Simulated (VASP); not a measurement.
# Si15SnC16 (a cell with a defect) in VASP: single point with PBE

Aim: the single point of Si15SnC16 (a cell with a defect) with PBE.

Program: VASP 6.6.1. These are calculated values, not measurements. Logs are shortened: lines on timing, memory, paths and dates and some standing lists are left out, and cuts for length are marked.

### 1 The cell of the first run

The cell holds a defect, 32 atoms: a = 6.188 Å, b = 6.188 Å, c = 10.129 Å, α = 90.00°, β = 90.00°, γ = 120.00°.

### 2 Single point, PBE, collinear spin

INCAR

```
PREC = Accurate
ENCUT = 520
EDIFF = 1E-6
ISMEAR = -1
SIGMA = 0.01
LREAL = Auto
LASPH = True
NELM = 200
ALGO = Normal
ISIF = 2
LWAVE = False
LCHARG = True
ISPIN = 2
MAGMOM = 0 0 0 0 0 0 0 0 0.01 0 0 0 0 0 0 0.01 0.03 0.04 0.06 0.02 0.04 0.02 0.12 0.03 0.03 0.02 0.03 0.02 0.06 0.02 0.09 0.03
LORBIT = 11
NUPDOWN = 1.0
GGA = PE
LELF = True
LVHAR = True
NBANDS = 95
NELECT = 137.0
GGA_COMPAT = False
```

KPOINTS

```
regular mesh
0
Gamma
  1 1 1
```

POSCAR

```
Si15SnC16
1.0
    6.1882622162      0.0000000581      0.0000000000
   -3.0941311584      5.3591922554      0.0000000000
    0.0000000000      0.0000000000     10.1293014705
Si Sn C
15 1 16
Direct
    0.3352286843      0.1643622000      0.9371094645
   -0.0000495582     -0.0067772529      0.6920866029
   -0.0041254207     -0.0003973333      0.1833218362
    0.3362002461      0.6664083438      0.9378959490
    0.1611752082      0.8336353240      0.4387486010
    0.0019954498      0.4974256310      0.6920829537
   -0.0032832191      0.5065962579      0.1846130608
    0.8338559603      0.1642241148      0.9377846075
    0.6652700278      0.3368866865      0.4382780114
    0.5020096069     -0.0021171955      0.6877890419
    0.4977182338      0.0034574433      0.1878357442
    0.8369295514      0.6654298086      0.9383136703
    0.6636192041      0.8357965653      0.4376285359
    0.5074901677      0.4999364731      0.6917396648
    0.5033205904      0.5067728098      0.1836681241
    0.1674609092      0.3321535684      0.4376822856
    0.3366261791      0.1637170639      0.7496871815
    0.1638387170      0.3383633366      0.2298821448
   -0.0204803810     -0.0281574230      0.5073894337
    0.0006632871     -0.0021580363     -0.0020647772
    0.3376660756      0.6643740697      0.7499886746
    0.1631346752      0.8380885905      0.2502518983
   -0.0146751709      0.5136010579      0.5075371039
    0.0012651093      0.4996760814     -0.0016493304
    0.8355333144      0.1623529802      0.7501370324
    0.6642002318      0.3384983909      0.2499271614
    0.4967910792      0.0023377857      0.5004934069
    0.5009208423     -0.0007028086      0.0008499093
    0.8376714166      0.6623330731      0.7539210914
    0.6642546314      0.8378696551      0.2493006825
    0.5284734658      0.5203957182      0.5077528665
    0.5032409205      0.4998564392     -0.0026518565
```

Potentials or basis: VASP PAW PBE potentials, release 64 (Si, Sn_d, C).

Command:

```
$ cat potpaw_PBE.64/Si/POTCAR potpaw_PBE.64/Sn_d/POTCAR potpaw_PBE.64/C/POTCAR > POTCAR
$ mpirun -np 1 vasp_gam > vasp.out
```

OUTCAR:

```text
PREC = Accurate
   ENCUT = 520
   EDIFF = 1E-6
   ISMEAR = -1
   LREAL = Auto
   LASPH = True
   NELM = 200
   ISIF = 2
   ISPIN = 2
   LORBIT = 11
   NUPDOWN = 1.0
   GGA = PE
   NELECT = 137.0

 ion  position               nearest neighbor table
   1  0.335  0.164  0.937-  28 1.89  20 1.90  17 1.90  32 1.90   2 3.06  14 3.07  11 3.07   4 3.08
                            12 3.09   8 3.09   3 3.09  10 3.09  15 3.10   8 3.10  12 3.10   4 3.10
   2  1.000  0.993  0.692-  19 1.88  29 1.88  25 1.88  17 1.90  14 3.05  12 3.05   1 3.06   6 3.07
                             8 3.08   5 3.09  10 3.09  10 3.10   6 3.11  14 3.14  13 3.15  16 3.15
   3  0.996  1.000  0.183-  18 1.88  20 1.88  22 1.89  30 1.90   8 3.04  15 3.05   7 3.05  12 3.06
                             1 3.09  11 3.09  11 3.10  13 3.13  16 3.13   7 3.13   5 3.14  15 3.14
   4  0.336  0.666  0.938-  32 1.89  28 1.89  24 1.90  21 1.90  15 3.04   6 3.07   8 3.08  14 3.08
                             1 3.08  12 3.09   7 3.09  10 3.09  12 3.10   1 3.10   8 3.11  11 3.11
   5  0.161  0.834  0.439-  23 1.85  19 1.85  27 1.90  22 1.91  16 3.07   9 3.07  13 3.09   2 3.09
                            13 3.10   7 3.11  10 3.11  11 3.12   9 3.12  16 3.12   6 3.14   3 3.14
   6  0.002  0.497  0.692-  29 1.87  23 1.88  25 1.89  21 1.89   8 3.06  12 3.07   4 3.07  14 3.07
                             2 3.07  10 3.09  10 3.10   2 3.11  14 3.12  16 3.13   5 3.14   9 3.14
   7  0.997  0.507  0.185-  18 1.85  24 1.89  22 1.90  26 1.90  12 3.02   3 3.05  15 3.05  11 3.09
                             4 3.09  11 3.10   8 3.10   5 3.11   9 3.12  15 3.13   3 3.13  16 3.16
   8  0.834  0.164  0.938-  20 1.89  28 1.90  24 1.90  25 1.90   3 3.04   6 3.06   2 3.08   4 3.08
                             1 3.09  12 3.09  10 3.09  12 3.10   7 3.10   1 3.10   4 3.11  11 3.11
   9  0.665  0.337  0.438-  23 1.86  31 1.86  27 1.90  26 1.91  16 3.07   5 3.07  14 3.09  13 3.09
[... 17 lines left out ...]
  19  0.980  0.972  0.507-  13 1.84   5 1.85   2 1.88  16 2.06
  20  0.001  0.998  0.998-   3 1.88  12 1.88   8 1.89   1 1.90
  21  0.338  0.664  0.750-  14 1.89   6 1.89  10 1.90   4 1.90
  22  0.163  0.838  0.250-   3 1.89   7 1.90  11 1.90   5 1.91
[... 8 lines left out ...]
  31  0.528  0.520  0.508-  13 1.84   9 1.86  14 1.87  16 2.06
  32  0.503  0.500  0.997-  12 1.89   4 1.89  15 1.89   1 1.90

  LATTYP: Found a hexagonal cell.
 ALAT       =     6.1882622162
 C/A-ratio  =     1.6368571849

  Lattice vectors:

 A1 = (   6.1882622162,   0.0000000581,   0.0000000000)
 A2 = (  -3.0941311584,   5.3591922554,   0.0000000000)
 A3 = (   0.0000000000,   0.0000000000,  10.1293014705)

Analysis of symmetry for initial positions (statically):
=====================================================================
 Subroutine PRICEL returns:
 Original cell was already a primitive cell.

 Routine SETGRP: Setting up the symmetry group for a
 hexagonal supercell.

 Subroutine GETGRP returns: Found  1 space group operations
 (whereof  1 operations were pure point group operations)
 out of a pool of 24 trial point group operations.

The static configuration has the point symmetry C_1 .

Analysis of symmetry for dynamics (positions and initial velocities):
=====================================================================
 Subroutine PRICEL returns:
 Original cell was already a primitive cell.

 Routine SETGRP: Setting up the symmetry group for a
 hexagonal supercell.

 Subroutine GETGRP returns: Found  1 space group operations
 (whereof  1 operations were pure point group operations)
 out of a pool of 24 trial point group operations.

The dynamic configuration has the point symmetry C_1 .

Analysis of structural, dynamic, and magnetic symmetry:
=====================================================================
 Subroutine PRICEL returns:
 Original cell was already a primitive cell.

 Routine SETGRP: Setting up the symmetry group for a
 hexagonal supercell.

 Subroutine GETGRP returns: Found  1 space group operations
 (whereof  1 operations were pure point group operations)
 out of a pool of 24 trial point group operations.

The overall configuration has the point symmetry C_1 .

 Subroutine INISYM returns: Found  1 space group operations
 (whereof  1 operations are pure point group operations),
 and found     1 'primitive' translations

----------------------------------------------------------------------------------------

[... 117 lines left out ...]
   NGXF,Y,Z  is equivalent  to a cutoff of  25.79, 25.79, 26.26 a.u.
 SYSTEM =  unknown system
   PREC   = accura    normal or accurate (medium, high low for compatibility)
   ISTART =      0    job   : 0-new  1-cont  2-samecut
   ICHARG =      2    charge: 1-file 2-atom 10-const
   ISPIN  =      2    spin polarized calculation?
   LNONCOLLINEAR =      F non collinear calculations
   LSORBIT =      F    spin-orbit coupling
   LASPH  =      T    aspherical Exc in radial PAW
   ENCUT  =  520.0 eV  38.22 Ry    6.18 a.u.  11.51 11.51 18.83*2*pi/ulx,y,z
   NELM   =    200;   NELMIN=  2; NELMDL= -5     # of ELM steps
   EDIFF  = 0.1E-05   stopping-criterion for ELM
   LREAL  =      T    real-space projection
   EDIFFG = 0.1E-04   stopping-criterion for IOM
   NSW    =      0    number of steps for IOM
   IBRION =     -1    ionic relax: 0-MD 1-quasi-New 2-CG
   NFREE  =      0    steps in history (QN), initial steepest desc. (CG)
   ISIF   =      2    stress and relaxation
   ISYM   =      2    0-nonsym 1-usesym 2-fastsym
   POTIM  = 0.5000    time-step for ionic-motion
   TEBEG  =    0.0;   TEEND  =   0.0 temperature during run
   PSTRESS=    0.0 pullay stress
   NELECT =     137.0000    total number of electrons
   NUPDOWN=       1.0000    fix difference up-down
   EMIN   =  10.00;   EMAX   =-10.00  energy-range for DOS
   EFERMI =   0.00;   METHOD = LEGACY
   ISMEAR =    -1;   SIGMA  =   0.01  broadening in eV -4-tet -1-fermi 0-gaus
   EFERMI_NEDOS =   21; number of points for ismear=-14 and -15
   IALGO  =     38    algorithm
   IMIX   =      4    mixing-type and parameters
     AMIX     =   0.40;   BMIX     =  1.00
     AMIX_MAG =   1.60;   BMIX_MAG =  1.00
  volume/ion in A,a.u.               =      10.50        70.84
  Fermi-wavevector in a.u.,A,eV,Ry     =   1.214039  2.294200 20.053488  1.473890
  Thomas-Fermi vector in A             =   2.349471
   LORBIT       =     11    0 simple, 1 ext, 2 COOP (PROOUT), +10 PAW based schemes
   GGA     = PE    functional components
   LHFCALC =     F    Hartree Fock is set to
   AEXX    =    0.0000 exact exchange contribution
   IVDW    =     0    specifies the selected vdW correction
   LEPSILON=     F    determine dielectric tensor
   LRPA    =     F    only Hartree local field effects (RPA)
 spin polarized calculation
  energy-cutoff  :      520.00
  volume of cell :      335.93
 maximum number of plane-waves:      4519
 NGX is ok and might be reduce to    48
   NGX = 23   NGY = 23   NGZ = 37

 number of electron     137.0000005 magnetization       0.9999904

 Free energy of the ion-electron system (eV)
  ---------------------------------------------------
  ext. energy  EPLUGINS =         0.00000000
  ---------------------------------------------------
  free energy    TOTEN  =      -224.74619387 eV

  energy without entropy =     -224.74137740  energy(sigma->0) =     -224.74378564

 E-fermi :   8.7237     XC(G=0): -11.3012

 val. band max:        8.6969091918   @ k =   0.0000   0.0000   0.0000
 cond. band min:       8.7503637789   @ k =   0.0000   0.0000   0.0000
 fundamental gap:      0.0534545871
 Fermi energy:         8.9614279940

 spin component 1

 k-point     1 :       0.0000    0.0000    0.0000
  band No.  band energies     occupation
      1     -12.7421      1.00000
      2     -12.7015      1.00000
      3     -12.6752      1.00000
      4     -12.5443      1.00000
      5     -12.5368      1.00000
      6      -6.9906      1.00000
[... 72 lines left out ...]
     79      12.9925      0.00000
     80      13.1195      0.00000
 Fermi energy:         8.7236615231

 spin component 2

 k-point     1 :       0.0000    0.0000    0.0000
  band No.  band energies     occupation
      1     -12.7122      1.00000
      2     -12.6881      1.00000
      3     -12.6725      1.00000
      4     -12.5384      1.00000
      5     -12.5337      1.00000
      6      -6.9430      1.00000
[... 72 lines left out ...]
     79      13.0377      0.00000
     80      13.1372      0.00000
 [bands above 80 left out]

------------------------ aborting loop because EDIFF is reached ----------------------------------------

  FORCE on cell =-STRESS in cart. coord.  units (eV):
  Direction    XX          YY          ZZ          XY          YZ          ZX
  --------------------------------------------------------------------------------------
  -------------------------------------------------------------------------------------
  Total       15.6237879     19.7759770     -9.5938853      0.3709605     -0.1515617      0.9254147
  in kB       74.5159723     94.3193905    -45.7570016      1.7692561     -0.7228572      4.4136658
  external PRESSURE =      41.0261204 kB  Pullay stress =       0.0000000 kB

 VOLUME and BASIS-vectors are now :
 -----------------------------------------------------------------------------
  energy-cutoff  :      520.00
  volume of cell :      335.93
      direct lattice vectors                 reciprocal lattice vectors
     6.188262216  0.000000058  0.000000000     0.161596254  0.093297643  0.000000000
    -3.094131158  5.359192255  0.000000000    -0.000000002  0.186595283  0.000000000
     0.000000000  0.000000000 10.129301470     0.000000000  0.000000000  0.098723491

 POSITION                                       TOTAL-FORCE (eV/Angst)
 -----------------------------------------------------------------------------------
      1.56592      0.88085      9.49226        -0.132678      0.259286      0.360938
      3.11479      5.32287      7.01035         0.122885     -0.396908      0.057954
      3.06983      5.35706      1.85692        -0.025613      0.419977      0.072273
      0.01854      3.57141      9.50023        -0.075444      0.055431      0.239848
     -1.58198      4.46761      4.44422         0.039962     -0.182605      0.022553
     -1.52675      2.66580      7.01032        -0.188081      0.026664      0.125759
[... 24 lines left out ...]
      1.66016      2.78890      5.14318         0.111938     -0.124135      0.518473
      1.56757      2.67883     10.10244         0.081466     -0.056575      0.015186
 -----------------------------------------------------------------------------------
    total drift:                               -0.051401      0.013328      0.013502

  FREE ENERGIE OF THE ION-ELECTRON SYSTEM (eV)
  ---------------------------------------------------
  free  energy   TOTEN  =      -224.7461938744 eV

  energy  without entropy=     -224.7413773990  energy(sigma->0) =     -224.74378564

 total charge

# of ion       s       p       d       tot
------------------------------------------
    1        0.666   0.976   0.000   1.642
    2        0.663   0.983   0.000   1.646
    3        0.664   0.983   0.000   1.647
    4        0.666   0.977   0.000   1.643
    5        0.676   0.983   0.000   1.659
    6        0.663   0.984   0.000   1.647
[... 24 lines left out ...]
   31        0.805   1.784   0.000   2.589
   32        0.783   1.784   0.000   2.566
--------------------------------------------------
tot         23.662  44.764  10.184  78.610

 magnetization (x)

# of ion       s       p       d       tot
------------------------------------------
    1       -0.001  -0.000   0.000  -0.001
    2       -0.001  -0.002   0.000  -0.003
    3       -0.001  -0.001   0.000  -0.001
    4       -0.001  -0.001   0.000  -0.001
    5       -0.001   0.001   0.000  -0.000
    6       -0.001  -0.001   0.000  -0.003
[... 24 lines left out ...]
   31        0.005   0.073   0.000   0.078
   32        0.001   0.025   0.000   0.026
--------------------------------------------------
tot          0.017   0.562   0.014   0.593
```

It took 5.2 min on 1 thread of Intel Xeon 8481C, shared host; peak memory 0.56 GiB.

Results:

* Free energy: -224.7462 eV
* Largest force: 0.914 eV/Å
* Net moment: 1.00 μB per cell
* Site moments: Si -0.00, +0.00 (each value once); Sn +0.05; C +0.02, +0.03, +0.05, +0.04, +0.10, +0.08 (each value once) μB
* Valence electrons inside the program's atomic spheres: Si 1.64, 1.65, 1.66, 1.67 (each value once); Sn 12.79; C 2.56, 2.59, 2.57, 2.55, 2.58 (each value once)

Forces in eV/Å, atoms in the order of the input:
```
Si  -0.133  0.259  0.361
Si   0.123 -0.397  0.058
Si  -0.026  0.420  0.072
Si  -0.075  0.055  0.240
Si   0.040 -0.183  0.023
Si  -0.188  0.027  0.126
Si   0.106 -0.064 -0.127
Si  -0.035  0.210  0.297
Si   0.142 -0.190 -0.066
Si   0.108 -0.133  0.375
Si  -0.053  0.115  0.176
Si  -0.203  0.098 -0.141
Si   0.371 -0.222  0.144
Si   0.249 -0.047  0.223
Si  -0.332 -0.140 -0.087
Sn  -0.129 -0.095 -0.900
C   -0.329  0.196 -0.362
C    0.364 -0.245 -0.616
C    0.326  0.299  0.490
C    0.039 -0.179 -0.143
C   -0.238  0.103 -0.345
C    0.209 -0.150 -0.002
C   -0.309  0.386  0.645
C   -0.030 -0.058 -0.018
C   -0.188  0.200 -0.290
C    0.190 -0.147  0.001
C   -0.080  0.037 -0.630
C    0.014 -0.083 -0.215
C   -0.224  0.216  0.141
C    0.098 -0.110  0.037
C    0.112 -0.124  0.518
C    0.081 -0.057  0.015
```

Caveat: the k points lie up to 1.17 Å⁻¹ apart, too coarse for converged energies, forces and pressures; the cell carries a net charge on a neutralising background, which shifts energy and pressure; the cell is charged against a uniform background, so pressure and absolute levels hang on convention; spin-orbit coupling is left out, which moves the levels of the heavy elements; the total moment is fixed, so each spin has its own Fermi level and the state may be an excited one.
